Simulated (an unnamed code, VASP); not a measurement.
# KCeS2: VASP beside the unnamed code, part 2 of 3

One calculation is typed for both programs; each brings its own data sets and cutoff. How far apart do they land? The cell is a member of a volume series, scaled by 1.02 from a relaxed one, so a pressure remains.

VASP 6.6.1 and the unnamed code.

So far. Step 2 (unnamed code: single point, PBEsol, DFT+U, volume scaled by …): The run ends at a pressure of -1.19 GPa, with forces up to 0.15 eV/Å.

In doubt: a part-filled 4f shell, where there is one, can sit in one of many states, so energies may not be the lowest and differences between runs may mislead; derivatives with an open 4f shell can jump between states, which bears on forces and vibrations.

## 3. VASP: single point, PBEsol, DFT+U, volume scaled by 1.02

Level of this step: PBEsol, DFT+U (Ce f 6 eV), spin-polarised from a ferromagnetic start; plane waves and PAW (K_sv, Ce, S) (VASP).

The same cell, functional, mesh and smearing now go to VASP, with its own data sets and cutoff.

Lines of VASP's logs that name or quote its potential files are left out.

File INCAR:

```
SYSTEM = KCeS2
PREC = Accurate
ENCUT = 400
EDIFF = 1E-06
NELM = 150
ISMEAR = 0
SIGMA = 0.05
LREAL = .FALSE.
ALGO = Normal
GGA = PS
NBANDS = 25
ISPIN = 2
MAGMOM = -0 0.992 -0.01 -0.01
LDAU = .TRUE.
LDAUTYPE = 2
LDAUL = -1 3 -1
LDAUU = 0 6 0
LDAUJ = 0 0 0
LDAUPRINT = 1
LASPH = .TRUE.
LMAXMIX = 6
AMIX = 0.2
BMIX = 1E-04
AMIX_MAG = 0.8
BMIX_MAG = 1E-04
LORBIT = 11
LWAVE = .FALSE.
LCHARG = .FALSE.
KPAR = 8
ISIF = 2
```

File POSCAR:

```
KCeS2
1.0
    2.1180404405      1.2228512185      7.3063959280
   -2.1180404405      1.2228512185      7.3063959280
    0.0000000000     -2.4457024370      7.3063959280
K Ce S
1 1 2
Direct
    0.5000000000      0.5000000000      0.5000000000
    0.0000000000      0.0000000000      0.0000000000
    0.2629669045      0.2629669045      0.2629669045
    0.7370330955      0.7370330955      0.7370330955
```

File KPOINTS:

```
Automatic mesh
0
Gamma
7 7 7
0 0 0
```

Potentials, in the order of the species: K_sv, Ce and S (PBE family, release 64).

Command:

```sh
> mpirun -np 8 vasp_std
```

Numbers of over 12 decimals in the logs are rounded to 6 here.

Output:

```text
[banner, memory and clock lines left out]
running    8 mpi-ranks, on    1 nodes
 distrk:  each k-point on    1 cores,    8 groups
 distr:  one band on    1 cores,    1 groups

 POSCAR found type information on POSCAR K CeS
 POSCAR found :  3 types and       4 ions
|                                                                             |
|           W    W    AA    RRRRR   N    N  II  N    N   GGGG   !!!           |
|           W    W   A  A   R    R  NN   N  II  NN   N  G    G  !!!           |
|           W    W  A    A  R    R  N N  N  II  N N  N  G       !!!           |
|           W WW W  AAAAAA  RRRRR   N  N N  II  N  N N  G  GGG   !            |
|           WW  WW  A    A  R   R   N   NN  II  N   NN  G    G                |
|           W    W  A    A  R    R  N    N  II  N    N   GGGG   !!!           |
|                                                                             |
|     For optimal performance we recommend to set                             |
|       NCORE = 2 up to number-of-cores-per-socket                            |
|     NCORE specifies how many cores store one orbital (NPAR=cpu/NCORE).      |
|     This setting can greatly improve the performance of VASP for DFT.       |
|     The default, NCORE=1 might be grossly inefficient on modern             |
|     multi-core architectures or massively parallel machines. Do your        |
|     Unfortunately you need to use the default for GW and RPA                |
|     calculations (for HF NCORE is supported but not extensively tested      |
|     yet).                                                                   |
|                                                                             |

|                                                                             |
|               ----> ADVICE to this user running VASP <----                  |
|                                                                             |
|     You enforced a specific xc type in the INCAR file but a different       |
|     [... a line on the potential file left out ...]
|     I HOPE YOU KNOW WHAT YOU ARE DOING!                                     |
|                                                                             |

 LDA part: xc-table for (Slater+PW92), standard interpolation
 POSCAR, INCAR and KPOINTS ok, starting setup
 FFT: planning ... GRIDC
 FFT: planning ... GRID_SOFT
 FFT: planning ... GRID
 WAVECAR not read
 entering main loop
       N       E                     dE             d eps       ncg     rms          rms(c)
DAV:   1     0.296246276140E+03    0.29625E+03   -0.11255E+04  4400   0.106E+03
DAV:   2     0.222254665539E+02   -0.27402E+03   -0.25144E+03  5455   0.264E+02
DAV:   3    -0.203465883772E+02   -0.42572E+02   -0.41479E+02  5771   0.118E+02
DAV:   4    -0.228984755787E+02   -0.25519E+01   -0.25303E+01  7270   0.243E+01
DAV:   5    -0.230393948231E+02   -0.14092E+00   -0.14078E+00  6883   0.578E+00    0.111E+01
DAV:   6    -0.208530842956E+02    0.21863E+01   -0.64893E+00  6131   0.120E+01    0.682E+00
DAV:   7    -0.209769514846E+02   -0.12387E+00   -0.12132E+00  7444   0.488E+00    0.619E+00
DAV:   8    -0.215994447748E+02   -0.62249E+00   -0.42823E+00  6524   0.607E+00    0.526E+00
DAV:   9    -0.224098263857E+02   -0.81038E+00   -0.41606E-01  7532   0.371E+00    0.405E+00
DAV:  10    -0.223989385758E+02    0.10888E-01   -0.59746E-01  7556   0.568E+00    0.217E+00
DAV:  11    -0.228603725426E+02   -0.46143E+00   -0.10091E-01  7555   0.314E+00    0.100E+00
DAV:  12    -0.228753059519E+02   -0.14933E-01   -0.17341E-02  7200   0.897E-01    0.595E-01
DAV:  13    -0.228712613737E+02    0.40446E-02   -0.27900E-02  6321   0.118E+00    0.228E-01
DAV:  14    -0.228732597402E+02   -0.19984E-02   -0.33255E-03  7406   0.393E-01    0.149E-01
[...]
DAV:  18    -0.228760749063E+02   -0.10126E-03   -0.17229E-04  6958   0.906E-02    0.301E-02
DAV:  19    -0.228761799255E+02   -0.10502E-03   -0.98507E-05  6902   0.771E-02    0.274E-02
DAV:  20    -0.228763303105E+02   -0.15038E-03   -0.29925E-04  6805   0.136E-01    0.208E-02
DAV:  21    -0.228764025632E+02   -0.72253E-04   -0.59310E-04  6869   0.188E-01    0.169E-02
DAV:  22    -0.228764504904E+02   -0.47927E-04   -0.68568E-05  7088   0.548E-02    0.901E-03
DAV:  23    -0.228764615614E+02   -0.11071E-04   -0.73888E-06  5941   0.197E-02    0.431E-03
DAV:  24    -0.228764640834E+02   -0.25220E-05   -0.32888E-06  5682   0.163E-02    0.201E-03
DAV:  25    -0.228764642998E+02   -0.21642E-06   -0.82900E-07  4829   0.593E-03
   1 F= -.22876464E+02 E0= -.22876464E+02  d E =-.163199E-17  mag=     1.0000
```

From OUTCAR (step 3):

```text
ion  position               nearest neighbor table
   1  0.500  0.500  0.500-   3 3.23   3 3.23   4 3.23   4 3.23   3 3.23   4 3.23
   2  0.000  0.000  0.000-   4 2.89   4 2.89   3 2.89   3 2.89   4 2.89   3 2.89
   3  0.263  0.263  0.263-   2 2.89   2 2.89   2 2.89   1 3.23   1 3.23   1 3.23
   4  0.737  0.737  0.737-   2 2.89   2 2.89   2 2.89   1 3.23   1 3.23   1 3.23

  LATTYP: Found a trigonal (rhomboedric) cell.
 ALAT       =     7.7048609246
 COS(alpha) =     0.8488636660

 Subroutine GETGRP returns: Found 12 space group operations
 (whereof 12 operations were pure point group operations)

The static configuration has the point symmetry D_3d.

 Found     44 irreducible k-points:

   k-points           NKPTS =     44   k-points in BZ     NKDIM =     44   number of bands    NBANDS=     25

   dimension x,y,z NGX =    50 NGY =   50 NGZ =   50
   dimension x,y,z NGXF=   100 NGYF=  100 NGZF=  100

   ENCUT  =  400.0 eV  29.40 Ry    5.42 a.u.  12.56 12.56 12.56*2*pi/ulx,y,z

   NELECT =      33.0000    total number of electrons

 k-points in reciprocal lattice and weights: Automatic mesh
   0.00000000  0.00000000  0.00000000       0.003
   0.14285714 -0.00000000  0.00000000       0.017
   0.28571429  0.00000000  0.00000000       0.017
   0.42857143  0.00000000  0.00000000       0.017
   0.14285714  0.14285714  0.00000000       0.017
   0.28571429  0.14285714  0.00000000       0.035
   0.42857143  0.14285714 -0.00000000       0.035
  -0.42857143  0.14285714 -0.00000000       0.035
  -0.28571429  0.14285714  0.00000000       0.035
[...]
0.42857143  0.42857143  0.42857143       0.006
  -0.42857143  0.42857143  0.42857143       0.017

atom =   2  type =  2  l = 3

 onsite density matrix

spin component  1

  0.4314  0.0000  0.0000  0.4779  0.0000  0.0000  0.0000
  0.0000  0.0116  0.0000 -0.0000  0.0029  0.0000  0.0000
  0.0000  0.0000  0.0046  0.0000  0.0000  0.0029 -0.0000
  0.4779 -0.0000  0.0000  0.5705 -0.0000  0.0000  0.0000
  0.0000  0.0029  0.0000 -0.0000  0.0046  0.0000  0.0000
  0.0000  0.0000  0.0029  0.0000  0.0000  0.0116  0.0000
  0.0000  0.0000 -0.0000  0.0000  0.0000  0.0000  0.0045

spin component  2

  0.0092  0.0000  0.0000 -0.0074  0.0000 -0.0000  0.0000
  0.0000  0.0099  0.0000 -0.0000  0.0023  0.0000  0.0000
  0.0000  0.0000  0.0042 -0.0000  0.0000  0.0023 -0.0000
 -0.0074 -0.0000 -0.0000  0.0063 -0.0000  0.0000  0.0000
  0.0000  0.0023  0.0000 -0.0000  0.0042  0.0000  0.0000
 -0.0000  0.0000  0.0023  0.0000  0.0000  0.0099  0.0000
  0.0000  0.0000 -0.0000  0.0000  0.0000  0.0000  0.0042

 occupancies and eigenvectors

  o =  0.0002  v =  0.0000  0.0000  0.0000  0.0000  0.0000  0.0000  0.0000 -0.6352 -0.0000  0.0000 -0.7723  0.0000  0.0000 -0.0000      0.0000  0.0000  0.0000  0.0000  0.0000  0.0000  0.0000  0.0000  0.0000  0.0000  0.0000  0.0000  0.0000  0.0000
  o =  0.0033  v =  0.0000  0.0000  0.0000  0.0000  0.0000  0.0000  0.0000 -0.0000 -0.3352  0.0000  0.0000  0.9422 -0.0000 -0.0000      0.0000  0.0000  0.0000  0.0000  0.0000  0.0000  0.0000  0.0000  0.0000  0.0000  0.0000  0.0000  0.0000  0.0000
  o =  0.0033  v =  0.0000  0.0000  0.0000  0.0000  0.0000  0.0000  0.0000 -0.0000  0.0000  0.9422  0.0000 -0.0000 -0.3352  0.0000      0.0000  0.0000  0.0000  0.0000  0.0000  0.0000  0.0000  0.0000  0.0000  0.0000  0.0000  0.0000  0.0000  0.0000
[...]
o =  0.0045  v = -0.0000 -0.0000 -0.0000  0.0000  0.0000  0.0000  1.0000  0.0000  0.0000  0.0000  0.0000  0.0000  0.0000  0.0000      0.0000  0.0000  0.0000  0.0000  0.0000  0.0000  0.0000  0.0000  0.0000  0.0000  0.0000  0.0000  0.0000  0.0000
  o =  0.0107  v =  0.0000  0.0000  0.0000  0.0000  0.0000  0.0000  0.0000  0.0000 -0.9422  0.0000 -0.0000 -0.3352  0.0000 -0.0000      0.0000  0.0000  0.0000  0.0000  0.0000  0.0000  0.0000  0.0000  0.0000  0.0000  0.0000  0.0000  0.0000  0.0000
  o =  0.0107  v =  0.0000  0.0000  0.0000  0.0000  0.0000  0.0000  0.0000  0.0000  0.0000  0.3352 -0.0000  0.0000  0.9422  0.0000      0.0000  0.0000  0.0000  0.0000  0.0000  0.0000  0.0000  0.0000  0.0000  0.0000  0.0000  0.0000  0.0000  0.0000
  o =  0.0126  v = -0.0000  0.9415  0.0000  0.0000  0.3371  0.0000  0.0000  0.0000  0.0000  0.0000  0.0000  0.0000  0.0000  0.0000      0.0000  0.0000  0.0000  0.0000  0.0000  0.0000  0.0000  0.0000  0.0000  0.0000  0.0000  0.0000  0.0000  0.0000
  o =  0.0126  v = -0.0000  0.0000 -0.3371  0.0000  0.0000 -0.9415 -0.0000  0.0000  0.0000  0.0000  0.0000  0.0000  0.0000  0.0000      0.0000  0.0000  0.0000  0.0000  0.0000  0.0000  0.0000  0.0000  0.0000  0.0000  0.0000  0.0000  0.0000  0.0000
  o =  0.0152  v =  0.0000  0.0000  0.0000  0.0000  0.0000  0.0000  0.0000 -0.7723 -0.0000  0.0000  0.6352 -0.0000  0.0000  0.0000      0.0000  0.0000  0.0000  0.0000  0.0000  0.0000  0.0000  0.0000  0.0000  0.0000  0.0000  0.0000  0.0000  0.0000
  o =  0.0180  v = -0.7563 -0.0000  0.0000  0.6542 -0.0000  0.0000  0.0000  0.0000  0.0000  0.0000  0.0000  0.0000  0.0000  0.0000      0.0000  0.0000  0.0000  0.0000  0.0000  0.0000  0.0000  0.0000  0.0000  0.0000  0.0000  0.0000  0.0000  0.0000
  o =  0.9839  v = -0.6542  0.0000 -0.0000 -0.7563 -0.0000 -0.0000 -0.0000  0.0000  0.0000  0.0000  0.0000  0.0000  0.0000  0.0000      0.0000  0.0000  0.0000  0.0000  0.0000  0.0000  0.0000  0.0000  0.0000  0.0000  0.0000  0.0000  0.0000  0.0000

 average (electrostatic) potential at core
       1 -33.4726       2 -79.8410       3 -87.1801       4 -87.1801

 E-fermi :   2.4619

 spin component 1
 k-point     1 :       0.0000    0.0000    0.0000
  band No.  band energies     occupation
    ...
     13       0.6365      1.00000
     14       1.0421      1.00000
     15       1.9809      1.00000
     16       2.1640      1.00000
     17       2.1640      1.00000
     18       5.5801      0.00000
     19       5.5801      0.00000
     20       6.0086      0.00000
     21       6.0755      0.00000
     22       7.1509      0.00000
    ...

 k-point     2 :       0.1429   -0.0000    0.0000
  band No.  band energies     occupation
    ...
     13       0.7233      1.00000
     14       1.0684      1.00000
     15       1.5672      1.00000
     16       2.0082      1.00000
     17       2.0278      1.00000
     18       5.4353      0.00000
     19       5.8860      0.00000
     20       6.1831      0.00000
     21       6.5458      0.00000
     22       6.8704      0.00000
    ...

 k-point     3 :       0.2857    0.0000    0.0000
  band No.  band energies     occupation
    ...
     13       0.8624      1.00000
     14       0.8943      1.00000
     15       1.1245      1.00000
     16       1.7923      1.00000
     17       1.9060      1.00000
     18       5.1392      0.00000
     19       6.3926      0.00000
     20       6.4581      0.00000
     21       6.6664      0.00000
     22       7.1262      0.00000
    ...

 k-point     4 :       0.4286    0.0000    0.0000
  band No.  band energies     occupation
    ...
     13       0.8858      1.00000
     14       1.0928      1.00000
     15       1.1643      1.00000
     16       1.5193      1.00000
     17       1.7508      1.00000
     18       4.9345      0.00000
     19       6.6076      0.00000
     20       6.7502      0.00000
     21       6.9104      0.00000
     22       7.1357      0.00000
    ...

 k-point     5 :       0.1429    0.1429    0.0000
  band No.  band energies     occupation
    ...
     13       0.7410      1.00000
     14       1.0685      1.00000
     15       1.5472      1.00000
     16       1.9752      1.00000
     17       2.0076      1.00000
     18       5.4488      0.00000
     19       5.8642      0.00000
     20       6.1524      0.00000
     21       6.6793      0.00000
     22       6.8598      0.00000
    ...

 k-point     6 :       0.2857    0.1429    0.0000
  band No.  band energies     occupation
    ...
     13       0.7019      1.00000
     14       1.0917      1.00000
     15       1.1989      1.00000
     16       1.6455      1.00000
     17       1.9875      1.00000
     18       5.5220      0.00000
     19       5.7638      0.00000
     20       6.5124      0.00000
     21       6.7674      0.00000
     22       7.0516      0.00000
    ...

  Total       -0.7450036     -0.7450036     -0.6509790      0.0000000      0.0000000      0.0000000
  in kB      -10.5125148    -10.5125148     -9.1857627      0.0000000      0.0000000      0.0000000
  external PRESSURE =     -10.0702641 kB  Pullay stress =       0.0000000 kB

  energy-cutoff  :      400.00
  volume of cell :      113.54
      direct lattice vectors                 reciprocal lattice vectors
     2.118040441  1.222851219  7.306395928     0.236067258  0.136293495  0.045622128
    -2.118040441  1.222851219  7.306395928    -0.236067258  0.136293495  0.045622128
     0.000000000 -2.445702437  7.306395928     0.000000000 -0.272586990  0.045622128

 POSITION                                       TOTAL-FORCE (eV/Angst)
 -----------------------------------------------------------------------------------
      0.00000      0.00000     10.95959         0.000000      0.000000     -0.000000
      0.00000      0.00000      0.00000         0.000000     -0.000000     -0.000000
      0.00000      0.00000      5.76402         0.000000     -0.000000      0.105260
      0.00000      0.00000     16.15517         0.000000      0.000000     -0.105260
 -----------------------------------------------------------------------------------
    total drift:                               -0.000000     -0.000000     -0.000000

  FREE ENERGIE OF THE ION-ELECTRON SYSTEM (eV)
  ---------------------------------------------------
  free  energy   TOTEN  =       -22.8764642998 eV

  energy  without entropy=      -22.8764642998  energy(sigma->0) =      -22.87646430

 total charge
# of ion       s       p       d       f       tot
--------------------------------------------------
    1        1.959   5.567   0.032   0.000   7.558
    2        2.012   5.734   0.648   1.082   9.476
    3        1.319   2.416   0.000   0.000   3.735
    4        1.319   2.416   0.000   0.000   3.735
--------------------------------------------------
tot          6.609  16.133   0.680   1.082  24.504

 magnetization (x)
# of ion       s       p       d       f       tot
--------------------------------------------------
    1       -0.000  -0.000  -0.000   0.000  -0.000
    2       -0.002  -0.005   0.010   0.990   0.993
    3       -0.001  -0.009   0.000   0.000  -0.010
    4       -0.001  -0.009   0.000   0.000  -0.010
--------------------------------------------------
tot         -0.004  -0.023   0.010   0.990   0.973

[... 6 further parts left out ...]
```

Experiment finds antiferromagnetic order in this phase (below 0.38 K, arxiv:2005.06300), so this ferromagnetic run describes another state. DFT+U on an f shell has many metastable occupations, and no search among them was made.

## 4. Comparison

Known differences besides the potentials themselves: U acts on the PAW sphere in VASP and on atomic orbitals in the unnamed code, so only states and trends compare; the cutoff is 420 eV in the unnamed code and 400 eV in VASP; the unnamed code makes its cores anew for this functional, VASP keeps those of its PBE data sets; site moments are counted in spheres of each program's own size. Total energies have different zeros and are not compared.

Compared:

```csv
quantity,unnamed code,VASP,difference
pressure (GPa),-1.19,-1.01,-0.18
gap on the k mesh (eV),2.285,2.308,-0.023
total moment (μB),1.00,1.00,0.00
moment on Ce2 (μB),0.98,0.99,-0.02
```

Forces (eV/Å; atoms numbered as in POSCAR):

```csv
atom,"unnamed code x, y, z","VASP x, y, z"
K1,"0.000, 0.000, 0.000","0.000, 0.000, 0.000"
Ce2,"0.000, 0.000, 0.000","0.000, 0.000, 0.000"
S3,"0.000, 0.000, 0.146","0.000, 0.000, 0.105"
S4,"0.000, 0.000, -0.146","0.000, 0.000, -0.105"
```

The forces differ by 17 meV/Å r.m.s., which is 39.0 % of the r.m.s. force of 0.04 eV/Å (both taken over all components). A gap on the mesh is an upper bound, since the band edges may lie between its points.

## 5. VASP: single point, PBEsol, DFT+U, volume scaled by 1.04

A single point gives forces, pressure and levels at one fixed geometry, so differences don't come from the geometry; what else differs is listed under the comparison. The cell compared in this pair holds 115.77 Å³, against 113.54 Å³ for the pair before.

INCAR is that of step 3.

File POSCAR:

```
KCeS2
1.0
    2.1317943353      1.2307920334      7.3538413869
   -2.1317943353      1.2307920334      7.3538413869
    0.0000000000     -2.4615840666      7.3538413869
K Ce S
1 1 2
Direct
    0.5000000000      0.5000000000      0.5000000000
    0.0000000000      0.0000000000      0.0000000000
    0.2629669045      0.2629669045      0.2629669045
    0.7370330955      0.7370330955      0.7370330955
```

KPOINTS is that of step 3.

Command:

```sh
> mpirun -np 8 vasp_std
```

Output:

```text
[banner, memory and clock lines left out]
running    8 mpi-ranks, on    1 nodes
[...]
[... a notice as in an earlier step ...]

 [... a notice as in an earlier step ...]

 LDA part: xc-table for (Slater+PW92), standard interpolation
 POSCAR, INCAR and KPOINTS ok, starting setup
[...]
entering main loop
       N       E                     dE             d eps       ncg     rms          rms(c)
DAV:   1     0.294520649256E+03    0.29452E+03   -0.11209E+04  4400   0.105E+03
DAV:   2     0.204385332087E+02   -0.27408E+03   -0.24992E+03  5444   0.264E+02
DAV:   3    -0.202855928398E+02   -0.40724E+02   -0.40056E+02  5674   0.117E+02
DAV:   4    -0.228200758228E+02   -0.25345E+01   -0.25198E+01  7270   0.247E+01
[...]
DAV:  23    -0.228577845631E+02   -0.87484E-05   -0.10146E-05  6180   0.233E-02    0.461E-03
DAV:  24    -0.228577870082E+02   -0.24451E-05   -0.28599E-06  5338   0.142E-02    0.211E-03
DAV:  25    -0.228577871232E+02   -0.11500E-06   -0.75221E-07  5154   0.667E-03
   1 F= -.22857787E+02 E0= -.22857787E+02  d E =-.207869E-22  mag=     1.0000
```

OUTCAR, selected parts (step 5):

```text
  Total       -1.4621126     -1.4621126     -1.2613635      0.0000000     -0.0000000      0.0000000
  in kB      -20.2346606    -20.2346606    -17.4564270      0.0000000     -0.0000000      0.0000000
  external PRESSURE =     -19.3085827 kB  Pullay stress =       0.0000000 kB

 POSITION                                       TOTAL-FORCE (eV/Angst)
 -----------------------------------------------------------------------------------
      0.00000      0.00000     11.03076         0.000000     -0.000000      0.000000
      0.00000      0.00000      0.00000        -0.000000     -0.000000      0.000000
      0.00000      0.00000      5.80145        -0.000000      0.000000      0.203080
      0.00000      0.00000     16.26007        -0.000000     -0.000000     -0.203080
 -----------------------------------------------------------------------------------
    total drift:                                0.000000     -0.000000     -0.000000

  FREE ENERGIE OF THE ION-ELECTRON SYSTEM (eV)
  ---------------------------------------------------
  free  energy   TOTEN  =       -22.8577871232 eV

  energy  without entropy=      -22.8577871232  energy(sigma->0) =      -22.85778712

 magnetization (x)
# of ion       s       p       d       f       tot
--------------------------------------------------
    1       -0.000  -0.000  -0.000   0.000  -0.000
    2       -0.002  -0.005   0.010   0.990   0.993
    3       -0.001  -0.009   0.000   0.000  -0.009
    4       -0.001  -0.009   0.000   0.000  -0.009
--------------------------------------------------
tot         -0.004  -0.023   0.010   0.990   0.974

[... 1 part as in an earlier step ...]

[... 2 further parts left out ...]
[key lines of the parts left out:]
E-fermi :   2.3818
```

The run ends at a pressure of -1.93 GPa, with forces up to 0.20 eV/Å.

[end of part 2 of 3]

[Lines on the potential files, build, host, timing and source positions are cut from VASP's logs without a mark.]

[Logs are printed without paths, hosts, clocks, repeated set-up lines and the standing remarks that a program may print on its own settings, such as how far it seeks lower states.]

[Hosts, paths, dates, database ids (printed as entryN), source tags and the programs' standing remarks are cut or masked in the printed files.]
